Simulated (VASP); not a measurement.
# Cr2N (P-31m) in VASP: notebook

Runs on Cr2N. Level: PBEsol. Tasks: single point.

Program: VASP 6.6.1. These are calculated values, not measurements. Logs are shortened: lines on timing, memory, paths and dates and some standing lists are left out, and cuts for length are marked.

## (1) The cell of the first run

The structure is trigonal, space group P-31m (No. 162). Conventional cell: a = 4.517 Å, b = 4.517 Å, c = 4.187 Å, α = 90.00°, β = 90.00°, γ = 120.00°. Within 2.4 Å of Cr (site symmetry m) lie 3 N at 1.82 to 1.85 Å. Within 2.4 Å of N (site symmetry 32) lie 6 Cr at 1.85 Å. N (site symmetry -3m) has 6 Cr at 1.82 Å within 2.4 Å.

## (2) Single point, PBEsol (volume scaled by 0.88, then relaxed in part)

Input file INCAR:

```
ALGO = Normal
EDIFF = 1E-6
ENCUT = 520
GGA = PS
ISIF = 2
ISMEAR = 0
LASPH = True
LCHARG = False
LREAL = False
LWAVE = False
NBANDS = 54
NELM = 60
PREC = Accurate
SIGMA = 0.1
```

Input file KPOINTS:

```
k-points
0
Gamma
  12 12 8
```

Input file POSCAR:

```
Cr2N
1.0
    4.5166047422      0.0000000000      0.0000000000
   -2.2583023711      3.9114944456      0.0000000000
    0.0000000000      0.0000000000      4.1868845561
Cr N
6 3
Direct
    0.3309963376      0.0000000000      0.2467665065
    0.0000000000      0.3309963376      0.2467665065
    0.6690036624      0.6690036624      0.2467665065
    0.0000000000      0.6690036624      0.7532334935
    0.6690036624      0.0000000000      0.7532334935
    0.3309963376      0.3309963376      0.7532334935
    0.3333333333      0.6666666667      0.5000000000
    0.6666666667      0.3333333333      0.5000000000
    0.0000000000      0.0000000000      0.0000000000
```

Potentials or basis: VASP PAW PBE potentials, release 64 (Cr_pv, N).

The run is started by

```bash
> cat potpaw_PBE.64/Cr_pv/POTCAR potpaw_PBE.64/N/POTCAR > POTCAR
> mpirun -np 1 vasp_std > vasp.out
```

OUTCAR:

```text
EDIFF = 1E-6
   ENCUT = 520
   GGA = PS
   ISIF = 2
   ISMEAR = 0
   LASPH = True
   LREAL = False
   NELM = 60
   PREC = Accurate

 ion  position               nearest neighbor table
   1  0.331  0.000  0.247-   9 1.82   7 1.85   8 1.85   6 2.55   4 2.55   5 2.57   2 2.59   3 2.59
                             4 2.59   6 2.59   5 2.61   3 2.62   2 2.62   2 2.62   3 2.62
   2  0.000  0.331  0.247-   9 1.82   8 1.85   7 1.85   6 2.55   5 2.55   4 2.57   1 2.59   3 2.59
                             6 2.59   5 2.59   4 2.61   1 2.62   3 2.62   3 2.62   1 2.62
   3  0.669  0.669  0.247-   9 1.82   7 1.85   8 1.85   4 2.55   5 2.55   6 2.57   1 2.59   2 2.59
                             4 2.59   5 2.59   6 2.61   1 2.62   2 2.62   2 2.62   1 2.62
   4  0.000  0.669  0.753-   9 1.82   7 1.85   8 1.85   3 2.55   1 2.55   2 2.57   5 2.59   6 2.59
                             3 2.59   1 2.59   2 2.61   5 2.62   6 2.62   6 2.62   5 2.62
   5  0.669  0.000  0.753-   9 1.82   8 1.85   7 1.85   3 2.55   2 2.55   1 2.57   4 2.59   6 2.59
                             2 2.59   3 2.59   1 2.61   6 2.62   4 2.62   6 2.62   4 2.62
   6  0.331  0.331  0.753-   9 1.82   8 1.85   7 1.85   2 2.55   1 2.55   3 2.57   5 2.59   4 2.59
                             2 2.59   1 2.59   3 2.61   5 2.62   4 2.62   4 2.62   5 2.62
   7  0.333  0.667  0.500-   4 1.85   1 1.85   5 1.85   2 1.85   3 1.85   6 1.85
   8  0.667  0.333  0.500-   2 1.85   5 1.85   1 1.85   4 1.85   6 1.85   3 1.85
   9  0.000  0.000  0.000-   1 1.82   5 1.82   3 1.82   4 1.82   2 1.82   6 1.82

  LATTYP: Found a hexagonal cell.
 ALAT       =     4.5166047422
 C/A-ratio  =     0.9269982199

  Lattice vectors:

 A1 = (   4.5166047422,   0.0000000000,   0.0000000000)
 A2 = (  -2.2583023711,   3.9114944456,   0.0000000000)
 A3 = (   0.0000000000,   0.0000000000,   4.1868845561)

Analysis of symmetry for initial positions (statically):
=====================================================================
 Subroutine PRICEL returns:
 Original cell was already a primitive cell.

 Routine SETGRP: Setting up the symmetry group for a
 hexagonal supercell.

 Subroutine GETGRP returns: Found 12 space group operations
 (whereof 12 operations were pure point group operations)
 out of a pool of 24 trial point group operations.

The static configuration has the point symmetry D_3d.

Analysis of symmetry for dynamics (positions and initial velocities):
=====================================================================
 Subroutine PRICEL returns:
 Original cell was already a primitive cell.

 Routine SETGRP: Setting up the symmetry group for a
 hexagonal supercell.

 Subroutine GETGRP returns: Found 12 space group operations
 (whereof 12 operations were pure point group operations)
 out of a pool of 24 trial point group operations.

The dynamic configuration has the point symmetry D_3d.

 Subroutine INISYM returns: Found 12 space group operations
 (whereof 12 operations are pure point group operations),
 and found     1 'primitive' translations

----------------------------------------------------------------------------------------

                                     Primitive cell

  volume of cell :      73.9683

  direct lattice vectors                    reciprocal lattice vectors
     4.516604742  0.000000000  0.000000000     0.221405250  0.127828380  0.000000000
    -2.258302371  3.911494446  0.000000000     0.000000000  0.255656761  0.000000000
     0.000000000  0.000000000  4.186884556     0.000000000  0.000000000  0.238841073

  length of vectors
     4.516604742  4.516604742  4.186884556     0.255656761  0.255656761  0.238841073

  position of ions in fractional coordinates (direct lattice)
     0.330996338  0.000000000  0.246766507
     0.000000000  0.330996338  0.246766507
     0.669003662  0.669003662  0.246766507
     0.000000000  0.669003662  0.753233493
     0.669003662  0.000000000  0.753233493
     0.330996338  0.330996338  0.753233493
     0.333333333  0.666666667  0.500000000
     0.666666667  0.333333333  0.500000000
     0.000000000  0.000000000  0.000000000

  ion indices of the primitive-cell ions
   primitive index   ion index
                 1           1
                 2           2
                 3           3
                 4           4
                 5           5
                 6           6
                 7           7
                 8           8
                 9           9

----------------------------------------------------------------------------------------

 KPOINTS: k-points

Automatic generation of k-mesh.
 Grid dimensions read from file:
 generate k-points for:   12   12    8

 Generating k-lattice:

  Cartesian coordinates                     Fractional coordinates (reciprocal lattice)
     0.018450437  0.010652365  0.000000000     0.083333333 -0.000000000  0.000000000
     0.000000000  0.021304730  0.000000000     0.000000000  0.083333333  0.000000000
     0.000000000  0.000000000  0.029855134     0.000000000  0.000000000  0.125000000

  Length of vectors
     0.021304730  0.021304730  0.029855134

  Shift w.r.t. Gamma in fractional coordinates (k-lattice)
     0.000000000  0.000000000  0.000000000

 Subroutine IBZKPT returns following result:
 ===========================================

 Found    131 irreducible k-points:

 Following reciprocal coordinates:
            Coordinates               Weight
  0.000000  0.000000  0.000000      1.000000
  0.083333  0.000000  0.000000      6.000000
  0.166667  0.000000  0.000000      6.000000
  0.250000  0.000000  0.000000      6.000000
  0.333333  0.000000  0.000000      6.000000
  0.416667  0.000000  0.000000      6.000000
[... 16 lines left out ...]
  0.250000  0.000000  0.125000     12.000000
  0.333333  0.000000  0.125000     12.000000
 [... further k-points ...]
   k-points           NKPTS =    131   k-points in BZ     NKDIM =    131   number of bands    NBANDS=     54
   number of dos      NEDOS =    301   number of ions     NIONS =      9
   total plane-waves  NPLWV =  41472
   dimension x,y,z NGX =    36 NGY =   36 NGZ =   32
   dimension x,y,z NGXF=    72 NGYF=   72 NGZF=   64
   ions per type =               6   3
   NGX,Y,Z   is equivalent  to a cutoff of  13.25, 13.25, 12.71 a.u.
   NGXF,Y,Z  is equivalent  to a cutoff of  26.50, 26.50, 25.41 a.u.
 SYSTEM =  unknown system
   PREC   = accura    normal or accurate (medium, high low for compatibility)
   ISTART =      0    job   : 0-new  1-cont  2-samecut
   ICHARG =      2    charge: 1-file 2-atom 10-const
   ISPIN  =      1    spin polarized calculation?
   LNONCOLLINEAR =      F non collinear calculations
   LSORBIT =      F    spin-orbit coupling
   LASPH  =      T    aspherical Exc in radial PAW
   ENCUT  =  520.0 eV  38.22 Ry    6.18 a.u.   8.40  8.40  7.78*2*pi/ulx,y,z
   NELM   =     60;   NELMIN=  2; NELMDL= -5     # of ELM steps
   EDIFF  = 0.1E-05   stopping-criterion for ELM
   LREAL  =      F    real-space projection
   EDIFFG = 0.1E-04   stopping-criterion for IOM
   NSW    =      0    number of steps for IOM
   IBRION =     -1    ionic relax: 0-MD 1-quasi-New 2-CG
   NFREE  =      0    steps in history (QN), initial steepest desc. (CG)
   ISIF   =      2    stress and relaxation
   ISYM   =      2    0-nonsym 1-usesym 2-fastsym
   POTIM  = 0.5000    time-step for ionic-motion
   TEBEG  =    0.0;   TEEND  =   0.0 temperature during run
   PSTRESS=    0.0 pullay stress
   NELECT =      87.0000    total number of electrons
   NUPDOWN=      -1.0000    fix difference up-down
   EMIN   =  10.00;   EMAX   =-10.00  energy-range for DOS
   EFERMI =   0.00;   METHOD = LEGACY
   ISMEAR =     0;   SIGMA  =   0.10  broadening in eV -4-tet -1-fermi 0-gaus
   EFERMI_NEDOS =   21; number of points for ismear=-14 and -15
   IALGO  =     38    algorithm
   IMIX   =      4    mixing-type and parameters
     AMIX     =   0.40;   BMIX     =  1.00
     AMIX_MAG =   1.60;   BMIX_MAG =  1.00
  volume/ion in A,a.u.               =       8.22        55.46
  Fermi-wavevector in a.u.,A,eV,Ry     =   1.728089  3.265614 40.630941  2.986290
  Thomas-Fermi vector in A             =   2.803089
   LORBIT       =      0    0 simple, 1 ext, 2 COOP (PROOUT), +10 PAW based schemes
   GGA     = PS    functional components
   LHFCALC =     F    Hartree Fock is set to
   AEXX    =    0.0000 exact exchange contribution
   IVDW    =     0    specifies the selected vdW correction
   LEPSILON=     F    determine dielectric tensor
   LRPA    =     F    only Hartree local field effects (RPA)
 non-spin polarized calculation
 Gauss-broadening in eV      SIGMA  =   0.10
  energy-cutoff  :      520.00
  volume of cell :       73.97
 maximum number of plane-waves:      2061
 NGX is ok and might be reduce to    36
   NGX = 17   NGY = 17   NGZ = 15

 number of electron      87.0000018 magnetization

 Free energy of the ion-electron system (eV)
  ---------------------------------------------------
  ext. energy  EPLUGINS =         0.00000000
  ---------------------------------------------------
  free energy    TOTEN  =       -90.53097221 eV

  energy without entropy =      -90.48709776  energy(sigma->0) =      -90.50903498

 E-fermi :  13.2681     XC(G=0): -14.6911

 val. band max:       13.2671300870   @ k =   0.1667   0.0833   0.5000
 cond. band min:      13.2725352775   @ k =   0.2500   0.0000   0.2500
 fundamental gap:      0.0054051905
 Fermi energy:        13.2680653601

 k-point     1 :       0.0000    0.0000    0.0000
  band No.  band energies     occupation
      1     -31.0058      2.00000
      2     -30.5006      2.00000
      3     -30.4390      2.00000
      4     -30.4390      2.00000
      5     -30.4094      2.00000
      6     -30.4094      2.00000
[... 46 lines left out ...]
     53      15.5720      0.00000
     54      15.7208      0.00000

 k-point     2 :       0.0833    0.0000    0.0000
  band No.  band energies     occupation
      1     -30.9989      2.00000
      2     -30.5176      2.00000
      3     -30.4626      2.00000
      4     -30.4526      2.00000
      5     -30.4066      2.00000
      6     -30.3796      2.00000
[... 46 lines left out ...]
     53      15.5672      0.00000
     54      15.6856      0.00000
[... 1195 lines left out ...]
     53      15.5027      0.00000
     54      15.6096      0.00000

 k-point    24 :       0.3333    0.0000    0.1250
  band No.  band energies     occupation
      1     -30.8958      2.00000
      2     -30.6692      2.00000
      3     -30.5292      2.00000
      4     -30.4709      2.00000
      5     -30.4227      2.00000
      6     -30.3232      2.00000
[... 46 lines left out ...]
     53      15.4942      0.00000
     54      15.6021      0.00000

 [... further k-points ...]
[... 5 lines left out ...]
  --------------------------------------------------------------------------------------
  -------------------------------------------------------------------------------------
  Total       25.1809159     25.1809159     25.0508865     -0.0000000      0.0000000      0.0000000
  in kB      545.4266011    545.4266011    542.6101213     -0.0000000      0.0000000      0.0000000
  external PRESSURE =     544.4877745 kB  Pullay stress =       0.0000000 kB

 VOLUME and BASIS-vectors are now :
 -----------------------------------------------------------------------------
  energy-cutoff  :      520.00
  volume of cell :       73.97
      direct lattice vectors                 reciprocal lattice vectors
     4.516604742  0.000000000  0.000000000     0.221405250  0.127828380  0.000000000
    -2.258302371  3.911494446  0.000000000     0.000000000  0.255656761  0.000000000
     0.000000000  0.000000000  4.186884556     0.000000000  0.000000000  0.238841073

 POSITION                                       TOTAL-FORCE (eV/Angst)
 -----------------------------------------------------------------------------------
      1.49498      0.00000      1.03318         0.015676     -0.000000     -0.032974
     -0.74749      1.29469      1.03318        -0.007838      0.013576     -0.032974
      1.51081      2.61680      1.03318        -0.007838     -0.013576     -0.032974
     -1.51081      2.61680      3.15370         0.007838     -0.013576      0.032974
      3.02163      0.00000      3.15370        -0.015676     -0.000000      0.032974
      0.74749      1.29469      3.15370         0.007838      0.013576      0.032974
     -0.00000      2.60766      2.09344        -0.000000     -0.000000     -0.000000
      2.25830      1.30383      2.09344        -0.000000     -0.000000     -0.000000
      0.00000      0.00000      0.00000        -0.000000     -0.000000     -0.000000
 -----------------------------------------------------------------------------------
    total drift:                                0.000000     -0.000000      0.000000

  FREE ENERGIE OF THE ION-ELECTRON SYSTEM (eV)
  ---------------------------------------------------
  free  energy   TOTEN  =       -90.5309722082 eV

  energy  without entropy=      -90.4870977611  energy(sigma->0) =      -90.50903498
```

Run time: 5.7 min. Hardware: 1 thread of Intel Xeon 6975P-C (Granite Rapids), shared host; peak memory 0.46 GiB.

What came out:

* Free energy: -90.5310 eV
* Pressure: 54.4 GPa
* Largest force: 0.037 eV/Å

Forces on the atoms (eV/Å):
```
Cr   0.016  0.000 -0.033
Cr  -0.008  0.014 -0.033
Cr  -0.008 -0.014 -0.033
Cr   0.008 -0.014  0.033
Cr  -0.016  0.000  0.033
Cr   0.008  0.014  0.033
N    0.000  0.000  0.000
N    0.000  0.000  0.000
N    0.000  0.000  0.000
```

Caveat: the PAW data sets were made with another functional, which shifts forces and pressure a little; the run has no spin polarisation. Spin polarisation is off, so any magnetic state and its effect on volume and gap are missing.

## (3) Single point, PBEsol (volume scaled by 0.91, then relaxed in part)

Input file INCAR:

```
PREC = Accurate ; ENCUT = 520
EDIFF = 1E-6 ; ISMEAR = 0
SIGMA = 0.1 ; LREAL = False
LASPH = True ; NELM = 80
ALGO = Normal ; ISIF = 2
LWAVE = False ; LCHARG = False
GGA = PS ; NBANDS = 54
```

Input file KPOINTS:

```
Automatic mesh
0
Gamma
  12 12 8
```

Input file POSCAR:

```
Cr2N
1.0
    4.5706589078      0.0000000000      0.0000000000
   -2.2853294539      3.9583067262      0.0000000000
    0.0000000000      0.0000000000      4.2278177099
Cr N
6 3
Direct
    0.3297542515      0.0000000000      0.2483929945
    0.0000000000      0.3297542515      0.2483929945
    0.6702457485      0.6702457485      0.2483929945
    0.0000000000      0.6702457485      0.7516070055
    0.6702457485      0.0000000000      0.7516070055
    0.3297542515      0.3297542515      0.7516070055
    0.3333333333      0.6666666667      0.5000000000
    0.6666666667      0.3333333333      0.5000000000
    0.0000000000      0.0000000000      0.0000000000
```

Potentials or basis: VASP PAW PBE potentials, release 64 (Cr_pv, N).

The run is started by

```bash
> cat potpaw_PBE.64/Cr_pv/POTCAR potpaw_PBE.64/N/POTCAR > POTCAR
> mpirun -np 1 vasp_std > vasp.out
```

OUTCAR:

```text
PREC = Accurate
   ENCUT = 520
   EDIFF = 1E-6
   ISMEAR = 0
   LREAL = False
   LASPH = True
   NELM = 80
   ISIF = 2
   GGA = PS

 ion  position               nearest neighbor table
   1  0.330  0.000  0.248-   9 1.84   7 1.86   8 1.86   6 2.59   4 2.59   6 2.61   4 2.61   2 2.61
                             3 2.61   5 2.61   5 2.64   3 2.65   2 2.65   2 2.65   3 2.65
   2  0.000  0.330  0.248-   9 1.84   8 1.86   7 1.86   6 2.59   5 2.59   6 2.61   5 2.61   1 2.61
                             3 2.61   4 2.61   4 2.64   1 2.65   3 2.65   3 2.65   1 2.65
[... 1595 lines left out ...]
  in kB      375.1956680    375.1956680    372.2100087     -0.0000000     -0.0000000      0.0000000
  external PRESSURE =     374.2004482 kB  Pullay stress =       0.0000000 kB

 VOLUME and BASIS-vectors are now :
 -----------------------------------------------------------------------------
  energy-cutoff  :      520.00
  volume of cell :       76.49
      direct lattice vectors                 reciprocal lattice vectors
     4.570658908  0.000000000  0.000000000     0.218786836  0.126316639  0.000000000
    -2.285329454  3.958306726  0.000000000     0.000000000  0.252633277  0.000000000
     0.000000000  0.000000000  4.227817710     0.000000000  0.000000000  0.236528646

 POSITION                                       TOTAL-FORCE (eV/Angst)
 -----------------------------------------------------------------------------------
      1.50719      0.00000      1.05016         0.014516      0.000000     -0.025338
     -0.75360      1.30527      1.05016        -0.007258      0.012571     -0.025338
      1.53173      2.65304      1.05016        -0.007258     -0.012571     -0.025338
     -1.53173      2.65304      3.17766         0.007258     -0.012571      0.025338
      3.06346      0.00000      3.17766        -0.014516      0.000000      0.025338
      0.75360      1.30527      3.17766         0.007258      0.012571      0.025338
     -0.00000      2.63887      2.11391         0.000000      0.000000      0.000000
      2.28533      1.31944      2.11391         0.000000      0.000000      0.000000
      0.00000      0.00000      0.00000        -0.000000      0.000000      0.000000
 -----------------------------------------------------------------------------------
    total drift:                                0.000000      0.000000     -0.000000

  FREE ENERGIE OF THE ION-ELECTRON SYSTEM (eV)
  ---------------------------------------------------
  free  energy   TOTEN  =       -91.2518118303 eV

  energy  without entropy=      -91.2082206720  energy(sigma->0) =      -91.23001625
```

stdout:

```text
POSCAR found type information on POSCAR CrN
 POSCAR found :  2 types and       9 ions
 scaLAPACK will be used
 -----------------------------------------------------------------------------
|                                                                             |
|                                                                             |
|     You enforced a specific xc type in the INCAR file but a different       |
|     I HOPE YOU KNOW WHAT YOU ARE DOING!                                     |
|                                                                             |
 -----------------------------------------------------------------------------

 LDA part: xc-table for (Slater+PW92), standard interpolation
 POSCAR, INCAR and KPOINTS ok, starting setup
 FFT: planning ... GRIDC
 FFT: planning ... GRID_SOFT
 FFT: planning ... GRID
 WAVECAR not read
 entering main loop
```

Wall time 4.6 min (1 thread of Intel Xeon 6975P-C (Granite Rapids), shared host); peak memory 0.46 GiB.

What came out:

```
Free energy   : -91.2518 eV
Pressure      : 37.4 GPa
Largest force : 0.029 eV/Å
```

Forces in eV/Å, atoms in the order of the input:
```
Cr   0.015  0.000 -0.025
Cr  -0.007  0.013 -0.025
Cr  -0.007 -0.013 -0.025
Cr   0.007 -0.013  0.025
Cr  -0.015  0.000  0.025
Cr   0.007  0.013  0.025
N    0.000  0.000  0.000
N    0.000  0.000  0.000
N    0.000  0.000  0.000
```

Stress tensor (GPa, compression positive):
```
37.52  0.00  0.00
 0.00 37.52  0.00
 0.00  0.00 37.22
```

Caveat: the PAW data sets were made with another functional, which shifts forces and pressure a little; the run has no spin polarisation. Spin polarisation is off, so any magnetic state and its effect on volume and gap are missing.

[end of part 1 of 2]
